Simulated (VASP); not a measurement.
# NaF (a cell with a defect) in VASP: a series of runs

NaF (a cell with a defect) is run at these levels: PBE0; tasks: single point.

All numbers are computed with VASP 6.6.1; they aren't measurements. Logs are shortened: lines on timing, memory, paths and dates and some standing lists are left out, and cuts for length are marked.

## (1) The cell of the first run

The cell holds a defect, 32 atoms: a = 8.142 Å, b = 8.142 Å, c = 8.142 Å, α = 109.47°, β = 109.47°, γ = 109.47°.

## (2) Single point, PBE0, collinear spin

Contents of POSCAR:

```
NaF
1.0
   -4.7010696600      4.7010696600      4.7010696600
    4.7010696600     -4.7010696600      4.7010696600
    4.7010696600      4.7010696600     -4.7010696600
Na F
16 16
Direct
   -0.0043590376      0.0078521751     -0.0043590376
   -0.0014956767      0.2500000000      0.7514956767
    0.0011937844      0.5023875687      0.5011937844
   -0.0116790821      0.7378621040      0.2495411860
    0.2488062156     -0.0023875687      0.7488062156
    0.2263203846      0.2500000000      0.5236796154
    0.2377887872      0.4921478249      0.2377887872
    0.2495411860      0.7378621040     -0.0116790821
    0.5122112128      0.0078521751      0.5122112128
    0.5236796154      0.2500000000      0.2263203846
    0.5011937844      0.5023875687      0.0011937844
    0.5004588140      0.7621378960      0.7616790821
    0.7488062156     -0.0023875687      0.2488062156
    0.7514956767      0.2500000000     -0.0014956767
    0.7543590376      0.4921478249      0.7543590376
    0.7616790821      0.7621378960      0.5004588140
   -0.0034173322     -0.0070009188      0.4964164135
   -0.0067028139      0.2500000000      0.2489110969
    0.0037612977      0.5075225954      0.0037612977
   -0.0037438924      0.7500000000      0.7537438924
    0.2988880066      0.0977760131      0.2988880066
    0.2489110969      0.2500000000     -0.0067028139
    0.2535835865      0.5070009188      0.7534173322
    0.2537438924      0.7500000000      0.4962561076
    0.4964164135     -0.0070009188     -0.0034173322
    0.5010889031      0.2500000000      0.7567028139
    0.4511119934      0.4022239869      0.4511119934
    0.4962561076      0.7500000000      0.2537438924
    0.7462387023     -0.0075225954      0.7462387023
    0.7567028139      0.2500000000      0.5010889031
    0.7534173322      0.5070009188      0.2535835865
    0.7537438924      0.7500000000     -0.0037438924
```

Contents of INCAR.step1:

```
  PREC = Accurate
  ENCUT = 520
  EDIFF = 1E-5
  ISMEAR = -1
  SIGMA = 0.01
  LREAL = Auto
  LASPH = T
  NELM = 150
  ALGO = Normal
  ISIF = 2
  LWAVE = T
  LCHARG = F
  ISPIN = 2
  MAGMOM = 0 0 0 0 0 0 0 0 0 0 0 0 0 0 0 0 0 0 0 0 0.53 0 0 0 0 0 0.53 0 0 0 0 0
  LORBIT = 11
  NUPDOWN = 1.0
  GGA = PE
  NELECT = 223.0
  NBANDS = 138
  LUSENCCL = F
```

Contents of INCAR.step2:

```
  PREC = Accurate
  ENCUT = 520
  EDIFF = 1E-7
  ISMEAR = -1
  SIGMA = 0.01
  LREAL = Auto
  LASPH = T
  NELM = 150
  ALGO = Normal
  ISIF = 2
  LWAVE = F
  LCHARG = F
  ISPIN = 2
  MAGMOM = 0 0 0 0 0 0 0 0 0 0 0 0 0 0 0 0 0 0 0 0 0.53 0 0 0 0 0 0.53 0 0 0 0 0
  LORBIT = 11
  NUPDOWN = 1.0
  GGA = PE
  LHFCALC = T
  AEXX = 0.25
  PRECFOCK = Fast
  ISTART = 1
  NELECT = 223.0
  NBANDS = 138
  LUSENCCL = F
```

Contents of KPOINTS:

```
Automatic mesh
0
Gamma
  1 1 1
```

Potentials or basis: VASP PAW PBE potentials, release 64 (Na_pv, F).

Started as:

```console
$ cat potpaw_PBE.64/Na_pv/POTCAR potpaw_PBE.64/F/POTCAR > POTCAR
$ cp INCAR.step1 INCAR
$ mpirun -np 1 vasp_gam > vasp.out
$ cp INCAR.step2 INCAR
$ mpirun -np 1 vasp_gam > vasp.out
```

OUTCAR:

```text
PREC = Accurate
   ENCUT = 520
   EDIFF = 1E-7
   ISMEAR = -1
   LREAL = Auto
   LASPH = T
   NELM = 150
   ISIF = 2
   ISPIN = 2
   LORBIT = 11
   NUPDOWN = 1.0
   GGA = PE
   LHFCALC = T
   AEXX = 0.25
   PRECFOCK = Fast
   ISTART = 1
   NELECT = 223.0

 ion  position               nearest neighbor table
   1  0.996  0.008  0.996-  29 2.27  22 2.34  18 2.34
   2  0.999  0.250  0.751-  22 2.31  30 2.31
   3  0.001  0.502  0.501-  30 2.34  18 2.34
   4  0.988  0.738  0.250-  31 2.21  19 2.32  17 2.32
   5  0.249  0.998  0.749-  22 2.34  26 2.34
   6  0.226  0.250  0.524-  17 2.18  23 2.18  27 2.22  21 2.22
   7  0.238  0.492  0.238-  19 2.27  18 2.34  22 2.34
   8  0.250  0.738  0.988-  23 2.21  19 2.32  25 2.32
   9  0.512  0.008  0.512-  29 2.27  26 2.34  30 2.34
  10  0.524  0.250  0.226-  25 2.18  31 2.18  21 2.22  27 2.22
  11  0.501  0.502  0.001-  26 2.34  22 2.34
  12  0.500  0.762  0.762-  25 2.21  29 2.32  23 2.32
  13  0.749  0.998  0.249-  18 2.34  30 2.34
  14  0.751  0.250  0.999-  18 2.31  26 2.31
  15  0.754  0.492  0.754-  19 2.27  26 2.34  30 2.34
  16  0.762  0.762  0.500-  17 2.21  29 2.32  31 2.32
  17  0.997  0.993  0.496-   6 2.18  16 2.21   4 2.32
  18  0.993  0.250  0.249-  14 2.31  13 2.34   3 2.34   1 2.34   7 2.34
  19  0.004  0.508  0.004-   7 2.27  15 2.27   8 2.32   4 2.32
  20  0.996  0.750  0.754-
  21  0.299  0.098  0.299-  10 2.22   6 2.22
  22  0.249  0.250  0.993-   2 2.31   5 2.34  11 2.34   1 2.34   7 2.34
  23  0.254  0.507  0.753-   6 2.18   8 2.21  12 2.32
  24  0.254  0.750  0.496-
  25  0.496  0.993  0.997-  10 2.18  12 2.21   8 2.32
  26  0.501  0.250  0.757-  14 2.31  11 2.34   5 2.34  15 2.34   9 2.34
  27  0.451  0.402  0.451-   6 2.22  10 2.22
  28  0.496  0.750  0.254-
  29  0.746  0.992  0.746-   9 2.27   1 2.27  12 2.32  16 2.32
  30  0.757  0.250  0.501-   2 2.31   3 2.34  13 2.34  15 2.34   9 2.34
  31  0.753  0.507  0.254-  10 2.18   4 2.21  16 2.32
  32  0.754  0.750  0.996-

  LATTYP: Found a body centered cubic cell.
 ALAT       =     9.4021393200

  Lattice vectors:

 A1 = (  -4.7010696600,   4.7010696600,   4.7010696600)
 A2 = (   4.7010696600,  -4.7010696600,   4.7010696600)
 A3 = (   4.7010696600,   4.7010696600,  -4.7010696600)

Analysis of symmetry for initial positions (statically):
=====================================================================
 Subroutine PRICEL returns:
 Original cell was already a primitive cell.

 Routine SETGRP: Setting up the symmetry group for a
 body centered cubic supercell.

 Subroutine GETGRP returns: Found  8 space group operations
 (whereof  2 operations were pure point group operations)
 out of a pool of 48 trial point group operations.

The static configuration has the point symmetry C_1h.
 The point group associated with its full space group is D_2h.

Analysis of symmetry for dynamics (positions and initial velocities):
=====================================================================
 Subroutine PRICEL returns:
 Original cell was already a primitive cell.

 Routine SETGRP: Setting up the symmetry group for a
 body centered cubic supercell.

 Subroutine GETGRP returns: Found  8 space group operations
 (whereof  2 operations were pure point group operations)
 out of a pool of 48 trial point group operations.

The dynamic configuration has the point symmetry C_1h.
 The point group associated with its full space group is D_2h.

Analysis of structural, dynamic, and magnetic symmetry:
=====================================================================
 Subroutine PRICEL returns:
 Original cell was already a primitive cell.

 Routine SETGRP: Setting up the symmetry group for a
 body centered cubic supercell.

 Subroutine GETGRP returns: Found  8 space group operations
 (whereof  2 operations were pure point group operations)
 out of a pool of 48 trial point group operations.
[... 123 lines left out ...]
   dimension x,y,z NGX =    64 NGY =   64 NGZ =   64
   dimension x,y,z NGXF=   128 NGYF=  128 NGZF=  128
   ions per type =              16  16
   NGX,Y,Z   is equivalent  to a cutoff of  13.07, 13.07, 13.07 a.u.
   NGXF,Y,Z  is equivalent  to a cutoff of  26.13, 26.13, 26.13 a.u.
 SYSTEM =  unknown system
   PREC   = accura    normal or accurate (medium, high low for compatibility)
   ISTART =      1    job   : 0-new  1-cont  2-samecut
   ICHARG =      0    charge: 1-file 2-atom 10-const
   ISPIN  =      2    spin polarized calculation?
   LNONCOLLINEAR =      F non collinear calculations
   LSORBIT =      F    spin-orbit coupling
   LASPH  =      T    aspherical Exc in radial PAW
   ENCUT  =  520.0 eV  38.22 Ry    6.18 a.u.  15.14 15.14 15.14*2*pi/ulx,y,z
   NELM   =    150;   NELMIN=  2; NELMDL=  0     # of ELM steps
   EDIFF  = 0.1E-06   stopping-criterion for ELM
   LREAL  =      T    real-space projection
   EDIFFG = 0.1E-05   stopping-criterion for IOM
   NSW    =      0    number of steps for IOM
   IBRION =     -1    ionic relax: 0-MD 1-quasi-New 2-CG
   NFREE  =      0    steps in history (QN), initial steepest desc. (CG)
   ISIF   =      2    stress and relaxation
   ISYM   =      3    0-nonsym 1-usesym 2-fastsym
   POTIM  = 0.5000    time-step for ionic-motion
   TEBEG  =    0.0;   TEEND  =   0.0 temperature during run
   PSTRESS=    0.0 pullay stress
   NELECT =     223.0000    total number of electrons
   NUPDOWN=       1.0000    fix difference up-down
   EMIN   =  10.00;   EMAX   =-10.00  energy-range for DOS
   EFERMI =   0.00;   METHOD = LEGACY
   ISMEAR =    -1;   SIGMA  =   0.01  broadening in eV -4-tet -1-fermi 0-gaus
   EFERMI_NEDOS =   21; number of points for ismear=-14 and -15
   IALGO  =     38    algorithm
   IMIX   =      1    mixing-type and parameters
     AMIX     =   0.40;   BMIX     =  1.00
     AMIX_MAG =   1.60;   BMIX_MAG =  1.00
  volume/ion in A,a.u.               =      12.99        87.64
  Fermi-wavevector in a.u.,A,eV,Ry     =   1.330331  2.513961 24.079333  1.769781
  Thomas-Fermi vector in A             =   2.459426
   LORBIT       =     11    0 simple, 1 ext, 2 COOP (PROOUT), +10 PAW based schemes
   GGA     = PE    functional components
   LHFCALC =     T    Hartree Fock is set to
   PRECFOCK=fast      Normal, Fast or Accurate (Low or Medium for compatibility)
   ENCUT4O =  -1.0   cutoff for four orbital integrals eV
   NKREDX  =     1    reduce k-point grid by
   NKREDY  =     1    reduce k-point grid by
   NKREDZ  =     1    reduce k-point grid by
   AEXX    =    0.2500 exact exchange contribution
   HFSCREEN=    0.0000 screening length (either q_TF or 0.3 A-1)
   HFSCREENC=   0.0000 screening length for correlation (either q_TF or 0.3 A-1)
   ENCUTFOCK=  -1.0 apply spherical cutoff to Coloumb kernel
   IVDW    =     0    specifies the selected vdW correction
   LEPSILON=     F    determine dielectric tensor
   LRPA    =     F    only Hartree local field effects (RPA)
 spin polarized calculation
  energy-cutoff  :      520.00
  volume of cell :      415.58
 maximum number of plane-waves:      5529
 NGX is ok and might be reduce to    64
  NGX = 32; NGY = 32; NGZ = 32

 number of electron     223.0000003 magnetization       1.0000002

 Free energy of the ion-electron system (eV)
  ---------------------------------------------------
  ext. energy  EPLUGINS =         0.00000000
  ---------------------------------------------------
  free energy    TOTEN  =      -170.94137971 eV

  energy without entropy =     -170.94137971  energy(sigma->0) =     -170.94137971

 E-fermi :  -3.9079     XC(G=0):  -6.9042

 val. band max:       -4.2452348806   @ k =   0.0000   0.0000   0.0000
 cond. band min:      -0.9470032694   @ k =   0.0000   0.0000   0.0000
 fundamental gap:      3.2982316113
 Fermi energy:        -3.9079317171

 spin component 1

 k-point     1 :       0.0000    0.0000    0.0000
  band No.  band energies     occupation
      1     -28.2181      1.00000
      2     -27.1703      1.00000
      3     -25.5975      1.00000
      4     -25.5671      1.00000
      5     -25.5656      1.00000
      6     -25.5616      1.00000
[... 115 lines left out ...]
    122       8.9262      0.00000
    123       8.9336      0.00000
 Fermi energy:        -3.9079317171

 spin component 2

 k-point     1 :       0.0000    0.0000    0.0000
  band No.  band energies     occupation
      1     -26.9657      1.00000
      2     -25.8643      1.00000
      3     -25.5973      1.00000
      4     -25.5642      1.00000
      5     -25.5615      1.00000
      6     -25.5610      1.00000
[... 115 lines left out ...]
    122       8.9258      0.00000
    123       8.9541      0.00000
 [bands above 123 left out]

------------------------ aborting loop because EDIFF is reached ----------------------------------------

  FORCE on cell =-STRESS in cart. coord.  units (eV):
  Direction    XX          YY          ZZ          XY          YZ          ZX
  --------------------------------------------------------------------------------------
  -------------------------------------------------------------------------------------
  Total       -6.6879280     -8.6055608     -6.6879280      0.0000000      0.0000000     -2.1223829
  in kB      -25.7841084    -33.1771984    -25.7841084      0.0000000      0.0000000     -8.1824672
  external PRESSURE =     -28.2484717 kB  Pullay stress =       0.0000000 kB

 VOLUME and BASIS-vectors are now :
 -----------------------------------------------------------------------------
  energy-cutoff  :      520.00
  volume of cell :      415.58
      direct lattice vectors                 reciprocal lattice vectors
    -4.701069660  4.701069660  4.701069660     0.000000000  0.106358773  0.106358773
     4.701069660 -4.701069660  4.701069660     0.106358773  0.000000000  0.106358773
     4.701069660  4.701069660 -4.701069660     0.106358773  0.106358773  0.000000000

 POSITION                                       TOTAL-FORCE (eV/Angst)
 -----------------------------------------------------------------------------------
      0.03691      9.32424      0.03691         0.000434      0.019286      0.000434
      0.01406      7.05160      2.33647         0.002931     -0.000000     -0.002931
      4.71229      0.00000      0.01122         0.005401     -0.000000      0.005401
     -0.00431      2.35053      6.94180        -0.000228     -0.000000      0.020840
      7.04038     -0.00000      2.33931        -0.005401      0.000000     -0.005401
      2.57317      2.35053     -0.22264        -0.002033     -0.000000      0.002033
[... 24 lines left out ...]
      0.03369      2.35053      4.73320         0.007652      0.000000     -0.004049
      4.66587      4.70107      2.38574        -0.002108     -0.000000      0.002108
 -----------------------------------------------------------------------------------
    total drift:                                0.000014     -0.000003      0.000003

  FREE ENERGIE OF THE ION-ELECTRON SYSTEM (eV)
  ---------------------------------------------------
  free  energy   TOTEN  =      -170.9413797143 eV

  energy  without entropy=     -170.9413797143  energy(sigma->0) =     -170.94137971

 total charge

# of ion       s       p       d       tot
------------------------------------------
    1        0.040   5.991   0.000   6.031
    2        0.040   5.992   0.000   6.032
    3        0.040   5.992   0.000   6.033
    4        0.042   5.993   0.000   6.034
    5        0.040   5.992   0.000   6.033
    6        0.050   6.005   0.000   6.055
[... 24 lines left out ...]
   31        1.737   4.413   0.000   6.150
   32        1.736   4.397   0.000   6.133
--------------------------------------------------
tot         28.488 166.022   0.000 194.511

 magnetization (x)

# of ion       s       p       d       tot
------------------------------------------
    1       -0.000  -0.000   0.000  -0.000
    2       -0.000  -0.000   0.000  -0.000
    3       -0.000  -0.000   0.000  -0.000
    4       -0.000   0.000   0.000  -0.000
    5       -0.000  -0.000   0.000  -0.000
    6       -0.001  -0.001   0.000  -0.002
[... 24 lines left out ...]
   31       -0.000   0.000   0.000   0.000
   32        0.000   0.002   0.000   0.002
--------------------------------------------------
tot          0.011   0.918   0.000   0.929
```

Wall time 8.7 min (1 × NVIDIA H100 80GB with 1 thread of Intel Xeon Platinum 8481C at 2.70GHz (Sapphire Rapids), shared host); peak memory 1.5 GiB.

Results:

```yaml
Free_energy: -170.9414 eV
Largest_force: 0.042 eV/Å
Net_moment: 1.00 μB per cell
Site_moments: Na -0.00; F +0.00, -0.00, +0.46 (each value once) μB
Valence_electrons_inside_the_program's_atomic_spheres: Na 6.03, 6.05 (each value once); F 6.15, 6.14, 6.13, 5.99 (each value once)
```

Forces in eV/Å, atoms in the order of the input:
```
Na   0.000  0.019  0.000
Na   0.003  0.000 -0.003
Na   0.005  0.000  0.005
Na   0.000  0.000  0.021
Na  -0.005  0.000 -0.005
Na  -0.002  0.000  0.002
Na   0.000  0.019  0.000
Na   0.021  0.000  0.000
Na   0.000 -0.019  0.000
Na   0.002  0.000 -0.002
Na   0.005  0.000  0.005
Na  -0.021  0.000  0.000
Na  -0.005  0.000 -0.005
Na  -0.003  0.000  0.003
Na   0.000 -0.019  0.000
Na   0.000  0.000 -0.021
F   -0.008  0.000  0.004
F   -0.004  0.002  0.004
F   -0.001  0.000 -0.001
F    0.002  0.000 -0.002
F   -0.030  0.000 -0.030
F    0.004  0.002 -0.004
F   -0.004  0.000  0.008
F   -0.002  0.000  0.002
F    0.004  0.000 -0.008
F   -0.004 -0.002  0.004
F    0.030  0.000  0.030
F    0.002  0.000 -0.002
F    0.001  0.000  0.001
F    0.004 -0.002 -0.004
F    0.008  0.000 -0.004
F   -0.002  0.000  0.002
```

Caveat: the k points lie up to 0.95 Å⁻¹ apart; the cell carries a net charge on a neutralising background, which shifts energy and pressure; the cell is charged against a uniform background, so pressure and absolute levels hang on convention; the PAW data sets were made with another functional, which shifts forces and pressure a little; the total moment is fixed, so each spin has its own Fermi level.

## (3) Single point, PBE0, collinear spin

Contents of POSCAR:

```
NaF
1.0
   -4.7010696600      4.7010696600      4.7010696600
    4.7010696600     -4.7010696600      4.7010696600
    4.7010696600      4.7010696600     -4.7010696600
Na F
16 16
Direct
    0.0000000000      0.0000000000      0.0000000000
    0.0000000000      0.2500000000      0.7500000000
    0.0000000000      0.5000000000      0.5000000000
    0.0000000000      0.7500000000      0.2500000000
    0.2500000000      0.0000000000      0.7500000000
    0.2500000000      0.2500000000      0.5000000000
    0.2500000000      0.5000000000      0.2500000000
    0.2500000000      0.7500000000      0.0000000000
    0.5000000000      0.0000000000      0.5000000000
    0.5000000000      0.2500000000      0.2500000000
    0.5000000000      0.5000000000      0.0000000000
    0.5000000000      0.7500000000      0.7500000000
    0.7500000000      0.0000000000      0.2500000000
    0.7500000000      0.2500000000      0.0000000000
    0.7500000000      0.5000000000      0.7500000000
    0.7500000000      0.7500000000      0.5000000000
    0.0000000000      0.0000000000      0.5000000000
    0.0000000000      0.2500000000      0.2500000000
    0.0000000000      0.5000000000      0.0000000000
    0.0000000000      0.7500000000      0.7500000000
    0.2993611060      0.0987222130      0.2993611060
    0.2500000000      0.2500000000      0.0000000000
    0.2500000000      0.5000000000      0.7500000000
    0.2500000000      0.7500000000      0.5000000000
    0.5000000000      0.0000000000      0.0000000000
    0.5000000000      0.2500000000      0.7500000000
    0.4506388940      0.4012777870      0.4506388940
    0.5000000000      0.7500000000      0.2500000000
    0.7500000000      0.0000000000      0.7500000000
    0.7500000000      0.2500000000      0.5000000000
    0.7500000000      0.5000000000      0.2500000000
    0.7500000000      0.7500000000      0.0000000000
```

Contents of INCAR.step1:

```
PREC = Accurate ; ENCUT = 520
EDIFF = 1E-5 ; ISMEAR = -1
SIGMA = 0.01 ; LREAL = Auto
LASPH = T ; NELM = 150
ALGO = Normal ; ISIF = 2
LWAVE = T ; LCHARG = F
ISPIN = 2 ; MAGMOM = 0 0 0 0 0 0 0 0 0 0 0 0 0 0 0 0 0 0 0 0 0.53 0 0 0 0 0 0.53 0 0 0 0 0
LORBIT = 11 ; NUPDOWN = 1.0
GGA = PE ; NELECT = 223.0
NBANDS = 138 ; LUSENCCL = F
```

Contents of INCAR.step2:

```
PREC = Accurate ; ENCUT = 520
EDIFF = 1E-7 ; ISMEAR = -1
SIGMA = 0.01 ; LREAL = Auto
LASPH = T ; NELM = 150
ALGO = Normal ; ISIF = 2
LWAVE = F ; LCHARG = F
ISPIN = 2 ; MAGMOM = 0 0 0 0 0 0 0 0 0 0 0 0 0 0 0 0 0 0 0 0 0.53 0 0 0 0 0 0.53 0 0 0 0 0
LORBIT = 11 ; NUPDOWN = 1.0
GGA = PE ; LHFCALC = T
AEXX = 0.25 ; PRECFOCK = Fast
ISTART = 1 ; NELECT = 223.0
NBANDS = 138 ; LUSENCCL = F
```

Contents of KPOINTS:

```
regular mesh
0
Gamma
  1 1 1
```

Potentials or basis: VASP PAW PBE potentials, release 64 (Na_pv, F).

Started as:

```console
$ cat potpaw_PBE.64/Na_pv/POTCAR potpaw_PBE.64/F/POTCAR > POTCAR
$ cp INCAR.step1 INCAR
$ mpirun -np 1 vasp_gam > vasp.out
$ cp INCAR.step2 INCAR
$ mpirun -np 1 vasp_gam > vasp.out
```

Wall time 11 min (1 × NVIDIA H100 80GB with 1 thread of Intel Xeon Platinum 8481C at 2.70GHz (Sapphire Rapids), shared host); peak memory 1.5 GiB.

Results (log left out):

| Quantity | Value |
| --- | --- |
| Free energy | -169.6275 eV |
| Largest force | 3.676 eV/Å |
| Net moment | 1.00 μB per cell |
| Site moments | Na -0.00; F +0.00, -0.00, +0.45 (each value once) μB |
| Valence electrons inside the program's atomic spheres | Na 6.03, 6.09 (each value once); F 6.13, 6.14, 6.03 (each value once) |

Forces on the atoms (eV/Å):
```
Na   0.176 -0.537  0.176
Na  -0.033  0.000  0.033
Na  -0.079  0.000 -0.079
Na   0.089  0.000 -0.683
Na   0.079  0.000  0.079
Na   2.599  0.000 -2.599
Na  -0.176 -0.537 -0.176
Na  -0.683  0.000  0.089
Na   0.176  0.537  0.176
Na  -2.599  0.000  2.599
Na  -0.079  0.000 -0.079
Na   0.683  0.000 -0.089
Na   0.079  0.000  0.079
Na   0.033  0.000 -0.033
Na  -0.176  0.537 -0.176
Na  -0.089  0.000  0.683
F   -0.251  0.000  0.071
F   -0.088  0.125  0.088
F    0.319  0.000  0.319
F    0.253  0.000 -0.253
F   -1.120  0.000 -1.120
F    0.088  0.125 -0.088
F   -0.071  0.000  0.251
F   -0.253  0.000  0.253
F    0.071  0.000 -0.251
F   -0.088 -0.125  0.088
F    1.120  0.000  1.120
F    0.253  0.000 -0.253
F   -0.319  0.000 -0.319
F    0.088 -0.125 -0.088
F    0.251  0.000 -0.071
F   -0.253  0.000  0.253
```

Caveat: the k points lie up to 0.95 Å⁻¹ apart; the cell carries a net charge on a neutralising background, which shifts energy and pressure; the cell is charged against a uniform background, so pressure and absolute levels hang on convention; the PAW data sets were made with another functional, which shifts forces and pressure a little; the total moment is fixed, so each spin has its own Fermi level.
